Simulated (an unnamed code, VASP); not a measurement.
# SnS: VASP beside the unnamed code, part 2 of 2

One calculation is typed for both programs; each brings its own data sets and cutoff. How far apart do they land? The cell is taken from a series of VASP runs on this material, whose earlier steps may have relaxed, scaled or displaced it; both programs get it as it stands.

VASP 6.6.1 and the unnamed code.

So far. Step 4 (Differences): The walks stopped with 0.00 GPa left in the unnamed code and -0.02 GPa in VASP; each walk ends within a tolerance, so the volume difference is uncertain by about these residues over the bulk modulus, most in soft cells.

**5. The unnamed code: relaxation of cell and atoms, PBEsol with D3(BJ)**

Level of this step: the unnamed code beside VASP: Kohn-Sham DFT, plane waves, PBEsol with D3(BJ) (unnamed code).

The relaxed volume is the usual yardstick between codes: its relative difference is about their pressure difference at one cell divided by the bulk modulus. The cell compared in this pair holds 87.65 Å³, against 89.47 Å³ for the pair before.

The cell is taken from a series of VASP runs on this material, whose earlier steps may have relaxed, scaled or displaced it; both programs get it as it stands.

Input file input.yaml:

```yaml
crystal:
  lattice:
    - [1.996636655, -5.5041655431, 0.0]
    - [1.996636655, 5.5041655431, 0.0]
    - [0.0, 0.0, 3.9878231226]
  atoms:
    - { symbol: Sn, position: [0.1207461771, 0.8792538229, 0.75] }
    - { symbol: Sn, position: [0.8792538229, 0.1207461771, 0.25] }
    - { symbol: S, position: [0.3553369587, 0.6446630413, 0.75] }
    - { symbol: S, position: [0.6446630413, 0.3553369587, 0.25] }
hamiltonian:
  xc: pbesol
  pseudopotentials: { kind: paw }
  dispersion: d3bj
kpoints:
  mp_grid: { grid: [6, 6, 6] }
scf:
  occupations: { method: gaussian, width: 0.03 }
relax:
  f_tol: 0.01
  max_steps: 60
  cell: { stress_tol: 0.05 }
output:
  forces: true
  stress: true
  write_density: true
  write_potential: true
  elf: true
  volumetric_format: npy
```

Run with:

```
dft run input.yaml --threads 4 --pin off --max-ram 9216MiB --backend cpu --events-out ev --progress --plain --runs-dir out
```

Numbers of over 12 decimals in the logs are rounded to 6 here.

Output:

```text
[...]
Crystal: 4 atoms, lattice volume = 87.651 Å³
Basis set: ecut = 420 eV, 1705 PW (Γ), exchange–correlation on 80×80×54 points (8 copies of the dense FFT grid, shifted against one another)
Bands: 24, of which v1, the nominal top of the filled ones, is band 20 counted from 1 (19 counted from 0)
Symmetry: 8 space group operations
[...]
k-points: 52 of 216
[...]
--- Relaxed structure (2 steps of the walk, 2 accepted, 1 SCFs on fresh bases) ---
[...]
cell:  # Å, volume = 87.7257 Å³
    - [1.995042, -5.514708, 0.0]
    - [1.995042, 5.514708, 0.0]
    - [0.0, 0.0, 3.986781]
  atoms:
    - { symbol: Sn, position: [0.120773, 0.879227, 0.750000] }
    - { symbol: Sn, position: [0.879227, 0.120773, 0.250000] }
    - { symbol: S, position: [0.354817, 0.645183, 0.750000] }
    - { symbol: S, position: [0.645183, 0.354817, 0.250000] }
[key lines of the parts left out:]
SCF converged after 4 iterations
Free energy (F): -13672.571404 eV
Fermi energy:    9.798320 eV
P = ⅓ Tr σ = 0.0032 GPa (0.032 kbar)
```

Wall time 4.7 s (4 threads of Arm Neoverse V2, shared host); peak memory 0.46 GiB; 18 s of CPU time.

**6. VASP: relaxation of cell and atoms, PBEsol with D3(BJ)**

The same cell, functional, mesh and smearing now go to VASP, with its own data sets and cutoff.

Input file INCAR:

```
SYSTEM = SnS
PREC = Accurate
ENCUT = 450
EDIFF = 1E-06
NELM = 100
ISMEAR = 0
SIGMA = 0.03
LREAL = .FALSE.
ALGO = Normal
GGA = PS
IVDW = 12
NBANDS = 26
LORBIT = 11
LWAVE = .FALSE.
LCHARG = .FALSE.
KPAR = 4
IBRION = 2
NSW = 50
ISIF = 3
EDIFFG = -0.004
```

Input file POSCAR:

```
SnS
1.0
    1.9966366550     -5.5041655431      0.0000000000
    1.9966366550      5.5041655431      0.0000000000
    0.0000000000      0.0000000000      3.9878231226
Sn S
2 2
Direct
    0.1207461771      0.8792538229      0.7500000000
    0.8792538229      0.1207461771      0.2500000000
    0.3553369587      0.6446630413      0.7500000000
    0.6446630413      0.3553369587      0.2500000000
```

Input file KPOINTS:

```
Automatic mesh
0
Gamma
6 6 6
0 0 0
```

PAW data sets: Sn_d and S (PBE family, release 64).

Run with:

```
mpirun -np 4 vasp_std
```

Output:

```text
[banner, memory and clock lines left out]
running    4 mpi-ranks, on    1 nodes
[...]
|                                                                             |
|               ----> ADVICE to this user running VASP <----                  |
|                                                                             |
|     You enforced a specific xc type in the INCAR file but a different       |
|     [... a line on the potential file left out ...]
|     I HOPE YOU KNOW WHAT YOU ARE DOING!                                     |
|                                                                             |

 LDA part: xc-table for (Slater+PW92), standard interpolation
 POSCAR, INCAR and KPOINTS ok, starting setup
[...]
entering main loop
       N       E                     dE             d eps       ncg     rms          rms(c)
DAV:   1     0.345914584131E+03    0.34591E+03   -0.18575E+04  2750   0.195E+03
DAV:   2     0.269611987080E+02   -0.31895E+03   -0.31235E+03  2768   0.470E+02
DAV:   3    -0.175576401100E+02   -0.44519E+02   -0.43683E+02  3342   0.158E+02
DAV:   4    -0.195759461540E+02   -0.20183E+01   -0.20085E+01  3188   0.345E+01
[...]
DAV:  10    -0.191176051440E+02   -0.17105E-04   -0.37222E-04  2974   0.127E-01    0.514E-02
DAV:  11    -0.191176133306E+02   -0.81866E-05   -0.73952E-05  4124   0.639E-02    0.145E-02
DAV:  12    -0.191176133231E+02    0.74733E-08   -0.63848E-06  2734   0.163E-02
   1 F= -.20472480E+02 E0= -.20472478E+02  d E =-.204725E+02
[... from here on, the cycles between the ionic steps are left out ...]
   2 F= -.20472478E+02 E0= -.20472476E+02  d E =0.201989E-05
   3 F= -.20472480E+02 E0= -.20472479E+02  d E =-.852374E-06
   4 F= -.20472483E+02 E0= -.20472481E+02  d E =-.271955E-05
   5 F= -.20472487E+02 E0= -.20472485E+02  d E =-.655532E-05
[...]
reached required accuracy - stopping structural energy minimisation
```

Parts of OUTCAR (step 6):

```text
 Edisp (eV)   -1.35438

 Edisp (eV)   -1.35429

  Total      -0.01466    -0.00542    -0.00993     0.00000     0.00000     0.00000
  in kB      -0.26787    -0.09906    -0.18149     0.00000     0.00000     0.00000
  external pressure =       -0.18 kB  Pullay stress =        0.00 kB

 POSITION                                       TOTAL-FORCE (eV/Angst)
 -----------------------------------------------------------------------------------
      1.99650      4.17671      2.99135         0.000000     -0.001121      0.000000
      1.99650     -4.17671      0.99712         0.000000      0.001121     -0.000000
      1.99650      1.59392      2.99135         0.000000      0.002728     -0.000000
      1.99650     -1.59392      0.99712         0.000000     -0.002728      0.000000
 -----------------------------------------------------------------------------------
    total drift:                                0.000000      0.000000     -0.000000

  FREE ENERGIE OF THE ION-ELECTRON SYSTEM (eV)
  ---------------------------------------------------
  free  energy   TOTEN  =       -20.4724870245 eV

  energy  without entropy=      -20.4724831087  energy(sigma->0) =      -20.47248507

[... 2 parts as in an earlier step ...]

[... 2 further parts left out ...]
[key lines of the parts left out:]
E-fermi :   7.5309
```

**7. Comparison**

What differs besides the data sets and the points named for the pairs above, as far as they apply: the unnamed code makes its cores anew for this functional, VASP keeps those of its PBE data sets; VASP leaves aspherical gradient terms in its spheres out (LASPH is not set), the unnamed code keeps them. Total energies have different zeros and are not compared.

Compared:

```csv
quantity,unnamed code,VASP,difference
volume (Å³),87.73,87.69,+0.04 %
"edge a after relaxation, in the typed setting (Å)",5.864,5.857,+0.13 %
"edge c after relaxation, in the typed setting (Å)",3.987,3.989,-0.04 %
```

The walks stopped with 0.00 GPa left in the unnamed code and -0.02 GPa in VASP; each walk ends within a tolerance, so the volume difference is uncertain by about these residues over the bulk modulus, most in soft cells.

**8. What came out**

```yaml
difference_in_edge_a_after_relaxation_in_the_typed_setting_relaxation_of_cell_and_atoms_lda: 0.046 %
difference_in_edge_a_after_relaxation_in_the_typed_setting_relaxation_of_cell_and_atoms_pbesol_with_d3_bj: 0.13 %
```

**Reading.** The difference in edge a after relaxation, in the typed setting is 0.13 % (relaxation of cell and atoms, PBEsol with D3(BJ)), within the 1.2 % picked in this series as the mark of a large difference, as far as the stopping tolerances let one tell. Such differences can come from data sets, numerical settings and the points named under the comparisons, not from the functional's error against experiment.

[Lines on the potential files, build, host, timing and source positions are cut from VASP's logs without a mark.]

[Logs are printed without paths, hosts, clocks, repeated set-up lines and the standing remarks that a program may print on its own settings, such as how far it seeks lower states.]

[Hosts, paths, dates, database ids (printed as entryN), source tags and the programs' standing remarks are cut or masked in the printed files.]
